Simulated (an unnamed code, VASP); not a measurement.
**Ag (fcc): VASP beside the unnamed code**

One calculation is typed for both programs; each brings its own data sets. How far apart do they land? The cell is taken from a series of runs on this material, whose earlier steps may have relaxed, scaled, displaced or heated it; both programs get it as it stands.

Program: the unnamed code. Level of theory: plane waves, with VASP 6.6.1 beside it; HSE06. Results are calculated unless marked as measured.

**1. The structure**

The structure is cubic, space group Fm-3m (No. 225). The conventional cell has a = 4.148 Å, b = 4.148 Å, c = 4.148 Å, α = 90.00°, β = 90.00°, γ = 90.00°. Nearest to Ag lie 12 Ag at 2.93 Å.

**2. VASP: single point, HSE06**

A single point takes one fixed geometry, so differences don't come from the geometry; what else differs is listed under the comparison.

Lines of VASP's logs that name or quote its potential files are left out.

The run reads the wave functions of an earlier VASP run, which isn't shown here.

File INCAR:

```
SYSTEM = Ag
PREC = Accurate
ENCUT = 400
EDIFF = 1E-06
NELM = 100
ISMEAR = -1
SIGMA = 0.05
LREAL = .FALSE.
ALGO = Normal
LHFCALC = .TRUE.
AEXX = 0.25
GGA = PE
HFSCREEN = 0.208
LASPH = .TRUE.
NBANDS = 11
PRECFOCK = Fast
LORBIT = 11
LWAVE = .FALSE.
LCHARG = .FALSE.
KPAR = 8
ISIF = 2
```

File POSCAR:

```
Ag
1.0
    0.0000000000      2.0739592913      2.0739592913
    2.0739592913      0.0000000000      2.0739592913
    2.0739592913      2.0739592913      0.0000000000
Ag
1
Direct
    0.0000000000      0.0000000000      0.0000000000
```

File KPOINTS:

```
Automatic mesh
0
Gamma
9 9 9
0 0 0
```

The projector-augmented-wave data sets are Ag (PBE family, release 64).

Started as:

```sh
$ mpirun -np 8 vasp_std
```

Numbers of over 12 decimals in the logs are rounded to 6 here.

Log:

```text
[banner, memory and clock lines left out]
running    8 mpi-ranks, on    1 nodes
 distrk:  each k-point on    1 cores,    8 groups
 distr:  one band on    1 cores,    1 groups

 POSCAR found type information on POSCAR Ag
 POSCAR found :  1 types and       1 ions
|                                                                             |
|           W    W    AA    RRRRR   N    N  II  N    N   GGGG   !!!           |
|           W    W   A  A   R    R  NN   N  II  NN   N  G    G  !!!           |
|           W    W  A    A  R    R  N N  N  II  N N  N  G       !!!           |
|           W WW W  AAAAAA  RRRRR   N  N N  II  N  N N  G  GGG   !            |
|           WW  WW  A    A  R   R   N   NN  II  N   NN  G    G                |
|           W    W  A    A  R    R  N    N  II  N    N   GGGG   !!!           |
|                                                                             |
|     For optimal performance we recommend to set                             |
|       NCORE = 2 up to number-of-cores-per-socket                            |
|     NCORE specifies how many cores store one orbital (NPAR=cpu/NCORE).      |
|     This setting can greatly improve the performance of VASP for DFT.       |
|     The default, NCORE=1 might be grossly inefficient on modern             |
|     multi-core architectures or massively parallel machines. Do your        |
|     Unfortunately you need to use the default for GW and RPA                |
|     calculations (for HF NCORE is supported but not extensively tested      |
|     yet).                                                                   |
|                                                                             |

 LDA part: xc-table for (Slater+PW92), standard interpolation
 found WAVECAR, reading the header
 POSCAR, INCAR and KPOINTS ok, starting setup
 FFT: planning ... GRIDC
 FFT: planning ... GRID_SOFT
 FFT: planning ... GRID
 reading WAVECAR
 the WAVECAR file was read successfully
 initial charge from wavefunction
 entering main loop
       N       E                     dE             d eps       ncg     rms          rms(c)
DAV:   1    -0.287724095757E+01   -0.28772E+01   -0.51748E-01   779   0.486E+00    0.976E-01
DAV:   2    -0.286632331867E+01    0.10918E-01   -0.33648E-02   857   0.211E+00    0.652E-01
DAV:   3    -0.286540338150E+01    0.91994E-03   -0.93904E-03   839   0.962E-01    0.489E-01
DAV:   4    -0.286554892868E+01   -0.14555E-03   -0.32585E-04   845   0.156E-01    0.310E-01
DAV:   5    -0.286551127531E+01    0.37653E-04   -0.25956E-05   815   0.605E-02    0.175E-01
DAV:   6    -0.286550079947E+01    0.10476E-04   -0.71613E-06   803   0.287E-02    0.101E-01
DAV:   7    -0.286549707002E+01    0.37295E-05   -0.21143E-07   430   0.499E-03    0.599E-02
DAV:   8    -0.286549556088E+01    0.15091E-05   -0.15289E-07   427   0.317E-03    0.361E-02
DAV:   9    -0.286549468347E+01    0.87741E-06   -0.56954E-08   421   0.174E-03
   1 F= -.28654947E+01 E0= -.28650439E+01  d E =-.901521E-03
```

From OUTCAR (step 2):

```text
ion  position               nearest neighbor table
   1  0.000  0.000  0.000-

  LATTYP: Found a face centered cubic cell.
 ALAT       =     4.1479185826

 Subroutine GETGRP returns: Found 48 space group operations
 (whereof 48 operations were pure point group operations)

The static configuration has the point symmetry O_h .

 Found     35 irreducible k-points:

   k-points           NKPTS =     35   k-points in BZ     NKDIM =    729   number of bands    NBANDS=     11

   dimension x,y,z NGX =    20 NGY =   20 NGZ =   20
   dimension x,y,z NGXF=    40 NGYF=   40 NGZF=   40

   ENCUT  =  400.0 eV  29.40 Ry    5.42 a.u.   4.78  4.78  4.78*2*pi/ulx,y,z

   NELECT =      11.0000    total number of electrons

 k-points in reciprocal lattice and weights: Automatic mesh
   0.00000000  0.00000000  0.00000000       0.001
   0.11111111  0.00000000  0.00000000       0.011
   0.22222222  0.00000000  0.00000000       0.011
   0.33333333  0.00000000  0.00000000       0.011
   0.44444444  0.00000000  0.00000000       0.011
   0.11111111  0.11111111  0.00000000       0.008
   0.22222222  0.11111111  0.00000000       0.033
   0.33333333  0.11111111  0.00000000       0.033
   0.44444444  0.11111111  0.00000000       0.033
[...]
-0.33333333  0.44444444  0.11111111       0.033
  -0.33333333  0.44444444  0.22222222       0.033

  exchange ACFDT corr.  =         0.00000000  see jH, gK, PRB 81, 115126

 average (electrostatic) potential at core
       1 -65.0038

 E-fermi :   8.0489

 k-point     1 :       0.0000    0.0000    0.0000
  band No.  band energies     occupation
    ...
      2       1.6902      2.00000
      3       1.6902      2.00000
      4       1.6902      2.00000
      5       2.6742      2.00000
      6       2.6742      2.00000
      7      24.5297      0.00000
      8      28.0400      0.00000
      9      28.0400      0.00000
     10      28.0400      0.00000
     11      32.5781      0.00000

 k-point     2 :       0.1111    0.0000    0.0000
  band No.  band energies     occupation
    ...
      2       1.6316      2.00000
      3       1.7886      2.00000
      4       1.7886      2.00000
      5       2.6483      2.00000
      6       2.6483      2.00000
      7      24.2218      0.00000
      8      25.7841      0.00000
      9      28.1448      0.00000
     10      28.1448      0.00000
     11      31.9842      0.00000

 k-point     3 :       0.2222    0.0000    0.0000
  band No.  band energies     occupation
    ...
      2       1.8952      2.00000
      3       1.8952      2.00000
      4       2.0149      2.00000
      5       2.7507      2.00000
      6       2.7508      2.00000
      7      20.5075      0.00000
      8      25.2050      0.00000
      9      28.1157      0.00000
     10      28.1157      0.00000
     11      31.1486      0.00000

  Total       -0.1347844     -0.1347844     -0.1347844      0.0000000      0.0000000      0.0000000
  in kB      -12.1037429    -12.1037429    -12.1037429      0.0000000      0.0000000      0.0000000
  external PRESSURE =     -12.1037429 kB  Pullay stress =       0.0000000 kB

  energy-cutoff  :      400.00
  volume of cell :       17.84
      direct lattice vectors                 reciprocal lattice vectors
     0.000000000  2.073959291  2.073959291    -0.241084771  0.241084771  0.241084771
     2.073959291  0.000000000  2.073959291     0.241084771 -0.241084771  0.241084771
     2.073959291  2.073959291  0.000000000     0.241084771  0.241084771 -0.241084771

 POSITION                                       TOTAL-FORCE (eV/Angst)
 -----------------------------------------------------------------------------------
      0.00000      0.00000      0.00000         0.000000     -0.000000     -0.000000
 -----------------------------------------------------------------------------------
    total drift:                               -0.000000     -0.000000     -0.000000

  FREE ENERGIE OF THE ION-ELECTRON SYSTEM (eV)
  ---------------------------------------------------
  free  energy   TOTEN  =        -2.8654946835 eV

  energy  without entropy=       -2.8645931629  energy(sigma->0) =       -2.86504392

 total charge
# of ion       s       p       d       tot
------------------------------------------
    1        0.420   0.259   9.233   9.912

[... 3 further parts left out ...]
```

The k-mesh is coarse for a metal.

The run ends at a pressure of -1.21 GPa.

**3. The unnamed code: single point, HSE06**

The unnamed code runs on its default PAW (the set named soft_2) files.

The same cell, functional, mesh and smearing now go to the unnamed code.

File input.yaml:

```yaml
crystal:
  lattice:
    - [0.0, 2.0739592913, 2.0739592913]
    - [2.0739592913, 0.0, 2.0739592913]
    - [2.0739592913, 2.0739592913, 0.0]
  atoms:
    - { symbol: Ag, position: [0.0, 0.0, 0.0] }
basis:
  ecutwfc: 420
  xc_grid: 2
hamiltonian:
  xc: hse06
kpoints:
  mp_grid: { grid: [9, 9, 9] }
scf:
  occupations: { method: fermi_dirac, width: 0.05 }
  max_iter: 150
output:
  forces: true
  stress: true
checkpoint:
  write: "../hse06.run"
  compress: false
  write_wavefunctions: false
  write_every: 100000
```

Started as:

```sh
$ dft run input.yaml --threads 4 --pin off --max-ram 9420MiB --backend cpu --events-out ev --progress --plain --runs-dir out
```

Log:

```text
Warning: output.stress: scf.convergence.dr2_threshold = 1e-7 eV (the SCF's general default) is looser than the 1e-10 eV advised for a printed stress (1e-10 eV for each atom of the cell: 1). What an SCF threshold leaves in a stress goes as its square root, and in the free energy as the threshold itself, and one threshold admits the most on a small cell: [figures from the program's tests cut] Set scf.convergence.dr2_threshold to 1e-10 eV or tighter. The threshold is an SCF's pass mark: one that does not reach it within its budget of iterations ends unconverged, or closes short of it on a stop that the run arms, and scf.convergence.dr2_threshold's page says what that costs each kind of run
Warning: output.stress: scf.exx.energy_threshold = 1e-6 eV is looser than the 1e-8 eV advised for a stress under a hybrid functional (1e-8 eV for each atom of the cell: 1). Every SCF of the exchange loop can meet its threshold on dr2 while the loop round them stops early: no threshold on dr2 bounds what that leaves in the stress. Set scf.exx.energy_threshold to 1e-8 eV or tighter. The threshold is the loop's pass mark: a loop that does not reach it within its budget of cycles ends unconverged, and scf.exx.energy_threshold's page has the law
Engine: dft, aarch64-unknown-linux-gnu
Pseudopotentials: kind: paw
Pseudopotential: Ag, paw, valence charge 19, recommended cutoff 420 eV (normal), Ag.paw
Functional definition: HSE06
  parameter a = 0.25
  parameter omega = 0.11/bohr
  exchange = pbe_x - a*pbe_x_sr(omega) + a*exact_x_sr(omega)
  correlation = pbe_c
Crystal: 1 atoms, lattice volume = 17.841 Å³
Basis set: ecut = 420 eV, 339 PW (Γ), exchange–correlation on 40×40×40 points (8 copies of the dense FFT grid, shifted against one another)
Bands: 14, of which v1, the nominal top of the filled ones, is band 10 counted from 1 (9 counted from 0)
Symmetry: 48 space group operations
Space group: Fm-3m (ITA 225), of the structure as read, at distance tolerance 2.6e-5 Å
k-points: 35 of 729
Non-local potential: Ag, projectors of the file, l = 0: 3, l = 1: 2, l = 2: 2, l = 3: 1
PAW form: soft (Blöchl's): semilocal exchange-correlation on the pseudo side does not see the compensation charge
PAW frozen core: Ag, regenerated for the run's functional, and the local potential with it (the file was generated under x = pbe(κ = 0.804, μ = 0.219515), c = pbe(β = 0.066725))
PAW one-centre angular grid: Ag, 590 points (default); XC on 96 Gauss nodes
Initial density: superposition of atomic densities (neutral atoms: chi_scale 0, normalization atom), corrected by the library's trained network
Initial wavefunctions: pseudopotential atomic-orbital guess
Functional: x = pbe(κ = 0.804, μ = 0.219515), c = pbe(β = 0.066725), warm-up for x = pbe(κ = 0.804, μ = 0.219515) + 0.25 (exact − pbe) at short range (hse, ω = 0.207870 Å⁻¹), c = pbe(β = 0.066725); HSE06 as pw.x's `hse` composes it (authors' and Libxc's form: `xc: wpbeh`)
SCF iter   1: F=—  HF=-7590.572011 eV  |F-HF|=—  |Δ(HF+E_count)|=         —  Δρ=2.51e-3  dr2=7.70e-4  ethr=1.77e-3  ⟨swp⟩=7.2  Hψ=2066  notcnv=0
preconditioner: auto → none  [insulator: Δε(μ)=0.560 eV  Ē_g=15.794 eV  σ=0.050 eV  W_gap=0.95  n_scr=8 (ndim 8)  ℏωp=29.2 eV  f_vac=0.000  D(μ)=0.08/eV (n_scr^D=0)]
SCF iter   2: F=—  HF=-7590.571990 eV  |F-HF|=—  |Δ(HF+E_count)|=   2.19e-5  Δρ=1.09e-3  dr2=1.79e-4  ethr=4.05e-6  ⟨swp⟩=3.1  Hψ=1207  notcnv=0  defer=2
iter 3 solved again at ethr=3.89e-8 eV; its pass at ethr=9.41e-7 eV (dr2=7.39e-6 eV) is discarded
SCF iter   3: F=—  HF=-7590.571953 eV  |F-HF|=—  |Δ(HF+E_count)|=   3.64e-5  Δρ=3.44e-4  dr2=7.42e-6  ethr=3.89e-8  ⟨swp⟩=2.0  Hψ=1816  notcnv=0
SCF iter   4: F=-7590.571970 eV  HF=-7590.571970 eV  |F-HF|=3.44e-8  |Δ(HF+E_count)|=   1.72e-5  Δρ=2.10e-5  dr2=3.15e-8  ethr=3.89e-8  ⟨swp⟩=3.0  Hψ=928  notcnv=0
SCF 1 converged in 4 iterations: F = -7590.571970 eV  dr2 = 3.15e-8
  greatest PAW one-centre occupation: 1.000 electrons in one spin orbital (limit 2), on the Ag atom at site 0 (counted from 0), in its partial waves of l = 0
Initial density: handed on by an earlier stage of this run
Initial wavefunctions: those handed on with the density
Functional: x = pbe(κ = 0.804, μ = 0.219515) + 0.25 (exact − pbe) at short range (hse, ω = 0.207870 Å⁻¹), c = pbe(β = 0.066725); HSE06 as pw.x's `hse` composes it (authors' and Libxc's form: `xc: wpbeh`)
Exchange kernel: α = 0.2500, screened, ω = 0.2079 Å⁻¹, Wigner–Seitz truncation, v(0) = 1046.8669 eV·Å³, q-mesh 9×9×9, nearest image of the exchange supercell L = 26.40 Å, pair-density grid 12×12×12, without the augmentation charges, whose exchange is taken in its separable form by FFT convolution over the k-point mesh (sized by the pseudopotential files, 18×18×18 at the most), smooth part of the exact exchange by density-matrix convolution
Frozen-core exchange: fock
iter 1 solved again at ethr=2.21e-4 eV; its pass at ethr=1.00e-1 eV (dr2=4.20e-2 eV) is discarded
SCF iter   1: F=—  HF=-7593.839341 eV  |F-HF|=—  |Δ(HF+E_count)|=         —  Δρ=1.52e-2  dr2=4.71e-2  ethr=2.21e-4  ⟨swp⟩=3.1  Hψ=2021  notcnv=0
preconditioner: auto → none  [insulator: Δε(μ)=0.627 eV  Ē_g=18.023 eV  σ=0.050 eV  W_gap=0.96  n_scr=8 (ndim 8)  ℏωp=29.2 eV  f_vac=0.000  D(μ)=0.08/eV (n_scr^D=0)]
SCF iter   2: F=—  HF=-7593.827052 eV  |F-HF|=—  |Δ(HF+E_count)|=   1.23e-2  Δρ=6.66e-3  dr2=4.52e-3  ethr=2.21e-4  ⟨swp⟩=3.0  Hψ=1192  notcnv=0
SCF iter   3: F=—  HF=-7593.825375 eV  |F-HF|=—  |Δ(HF+E_count)|=   1.68e-3  Δρ=1.75e-3  dr2=9.25e-4  ethr=2.12e-5  ⟨swp⟩=3.0  Hψ=1089  notcnv=0
SCF iter   4: F=—  HF=-7593.829377 eV  |F-HF|=—  |Δ(HF+E_count)|=   4.00e-3  Δρ=1.52e-3  dr2=4.72e-4  ethr=1.30e-6  ⟨swp⟩=3.0  Hψ=1108  notcnv=0
SCF iter   5: F=—  HF=-7593.829235 eV  |F-HF|=—  |Δ(HF+E_count)|=   1.42e-4  Δρ=9.11e-5  dr2=5.96e-6  ethr=1.30e-6  ⟨swp⟩=3.0  Hψ=1018  notcnv=0
SCF iter   6: F=-7593.829260 eV  HF=-7593.829262 eV  |F-HF|=2.45e-6  |Δ(HF+E_count)|=   2.68e-5  Δρ=1.28e-4  dr2=3.26e-6  ethr=7.71e-9  ⟨swp⟩=3.1  Hψ=1360  notcnv=0
SCF 2 stopped early in 6 iterations: F = -7593.829260 eV  dr2 = 3.26e-6
  greatest PAW one-centre occupation: 1.001 electrons in one spin orbital (limit 2), on the Ag atom at site 0 (counted from 0), in its partial waves of l = 0
hybrid outer 1: dexx = +4.436e-3 eV, tail = 1.80e-5 eV
Exchange kernel: α = 0.2500, screened, ω = 0.2079 Å⁻¹, Wigner–Seitz truncation, v(0) = 1046.8669 eV·Å³, q-mesh 9×9×9, nearest image of the exchange supercell L = 26.40 Å, pair-density grid 12×12×12, without the augmentation charges, whose exchange is taken in its separable form by FFT convolution over the k-point mesh (sized by the pseudopotential files, 18×18×18 at the most), smooth part of the exact exchange by density-matrix convolution
Frozen-core exchange: fock
SCF iter   1: F=—  HF=-7593.829347 eV  |F-HF|=—  |Δ(HF+E_count)|=         —  Δρ=6.90e-5  dr2=4.55e-7  ethr=4.73e-7  ⟨swp⟩=3.3  Hψ=1219  notcnv=0
preconditioner: auto → none  [insulator: Δε(μ)=0.601 eV  Ē_g=17.878 eV  σ=0.050 eV  W_gap=0.95  n_scr=8 (ndim 8)  ℏωp=29.2 eV  f_vac=0.000  D(μ)=0.08/eV (n_scr^D=0)]
SCF iter   2: F=—  HF=-7593.829347 eV  |F-HF|=—  |Δ(HF+E_count)|=   1.10e-7  Δρ=2.17e-5  dr2=3.75e-8  ethr=2.33e-9  ⟨swp⟩=3.0  Hψ=973  notcnv=0
SCF iter   3: F=—  HF=-7593.829347 eV  |F-HF|=—  |Δ(HF+E_count)|=   2.01e-8  Δρ=1.12e-5  dr2=3.37e-8  ethr=1.32e-10  ⟨swp⟩=3.0  Hψ=1182  notcnv=0
SCF iter   4: F=—  HF=-7593.829347 eV  |F-HF|=—  |Δ(HF+E_count)|=   1.07e-7  Δρ=1.51e-5  dr2=3.49e-8  ethr=6.97e-11  ⟨swp⟩=3.1  Hψ=1088  notcnv=0  defer=2
SCF iter   5: F=-7593.829347 eV  HF=-7593.829347 eV  |F-HF|=2.67e-9  |Δ(HF+E_count)|=   1.07e-8  Δρ=4.40e-6  dr2=2.83e-9  ethr=6.97e-11  ⟨swp⟩=3.0  Hψ=1016  notcnv=0
SCF 3 converged in 5 iterations: F = -7593.829347 eV  dr2 = 2.83e-9
  Residual-converged pass: ⟨swp⟩=2.1  Hψ=823  notcnv=0  max |occ|·‖R‖ = 2.1e-6 eV (tolerance 2.4e-6 eV)  dr2=2.83e-9  dr2_onsite=3.62e-10  max |Δocc| = 3.7e-14
hybrid outer 2: dexx = +1.928e-7 eV, tail = 1.59e-8 eV, Δε = 4.05e-3 eV (about 1.39e-4 eV left of the loop's levels)
hybrid SCF converged: 2 outer / 11 inner (+4 warm-up), last move |dexx| = 1.93e-7 eV, tail = 1.59e-8 eV
Stability not checked: this state was not tested for a lower state beside it, because the functional holds exact exchange (a hybrid, or Hartree-Fock), whose exchange loop this test does not read (fock_operator; see scf.lower_state_search)
Free energy (F): -7593.829347 eV
Frozen-core exchange: fock
Harris-Foulkes:  -7593.829347 eV  (|F-HF|=2.67e-9)
Internal energy: -7593.828454 eV  (E = F + TS)
E sigma→0 (E₀):  -7593.828900 eV
Entropy (-TS):   -0.000893 eV (-0.893 meV/atom)
Fermi energy:    16.591092 eV
--- Per-component energies (eV) ---
  E_band       = -299.230569
  E_kinetic    = 528.523785
  E_local      = -2270.913452  (includes V_loc(G=0)·N_el)
  E_nonlocal   = 81.279173
  E_hartree    = 1031.964491
  E_xc         = -147.422571
  E_vxc        = -185.711748  (∫ρ·V_xc dr)
  E_exx        = -79.797372  (= α·E_x^exact, valence–valence)
  E_paw        = -3863.953901  (= ΣΔE_a)
  E_vpaw       = -356.746670  (= ΣTr[D̂ρ^β])
  E_aug_tail   = 0.000330  (compensation charges beyond the density's cutoff)
  E_ewald      = -2872.930091
  E_core_change = -0.578846  (= ΣΔE_core)
  E_smearing   = -0.000893  (= −TS)
  E_closure    = 0.000000  (closes the sum)
  Σ components = -7593.829347   (vs F -7593.829347, Δ=0.00e0)
--- Forces (eV/Å), atoms counted from 1 ---
  atom   1  Ag     0.00000000     0.00000000    -0.00000000
  max |Σ_I F_I| component: 6.16e-32 eV/Å
--- Stress (GPa, compression-positive) ---
       -0.821851      -0.000000      -0.000000
        0.000000      -0.821851       0.000000
        0.000000      -0.000000      -0.821851
  P = ⅓ Tr σ = -0.8219 GPa (-8.219 kbar)
--- Band table (eV; the first three rows and the last of 35) ---
  k-point 0: bands = [... 6 lower, 10.2376, 10.2376, 11.2295, 11.2295, 32.8263, 36.3808]
  k-point 1: bands = [... 6 lower, 10.3367, 10.3367, 11.2030, 11.2030, 32.5925, 34.1613]
  k-point 2: bands = [... 6 lower, 10.4439, 10.5604, 11.3053, 11.3053, 29.0180, 33.5348]
  k-point 34: bands = [... 6 lower, 10.2712, 11.3304, 12.2235, 20.5753, 23.5372, 24.5123]
  guard bands above this table: 2 of the run's 14 bands. The solve was not asked for them (output.publish_guard_bands: true or output.eigenvalues: true publishes all)
```

Wall time 80 s (4 threads of Arm Neoverse V2, overloaded host); peak memory 1.3 GiB.

The column dr2 measures how far the density is from self-consistency, as an energy; F and HF (Harris–Foulkes) agree once it is small.

The run ends at a pressure of -0.82 GPa.

**4. Side by side**

Known differences besides the potentials themselves: exact exchange at q = 0 is treated differently, which shows on coarse meshes; VASP keeps PBE cores, the unnamed code makes them for the functional; the data sets hold 19 valence electrons in the unnamed code (on its default PAW (the set named soft_2) files) and 11 in VASP; the cutoff is 420 eV in the unnamed code and 400 eV in VASP; VASP takes a coarser grid for exact exchange (PRECFOCK = Fast). Total energies have different zeros and are not compared.

The two programs side by side:

```
      quantity  unnamed  VASP  difference
pressure (GPa)   -0.82  -1.21       +0.39
```

**5. Outcome**

```yaml
difference_in_pressure_single_point_hse06: 0.39 GPa
```

What this shows: The difference in pressure is 0.39 GPa (single point, HSE06), within the 1 GPa picked in this series as the mark of a large difference. The data sets hold unlike numbers of valence electrons (19 in the unnamed code and 11 in VASP), so part of the differences may come from the potentials. Such differences can come from data sets, numerical settings and the points named under the comparisons, not from the functional's error against experiment.

[Lines on the potential files, build, host, timing and source positions are cut from VASP's logs without a mark.]

[Logs are printed without paths, hosts, clocks, repeated set-up lines and the standing remarks that a program may print on its own settings, such as how far it seeks lower states.]

[Hosts, paths, dates, database ids (printed as entryN), source tags and the programs' standing remarks are cut or masked in the printed files.]

[VASP runs that did not converge can be left out without a line of their own.]
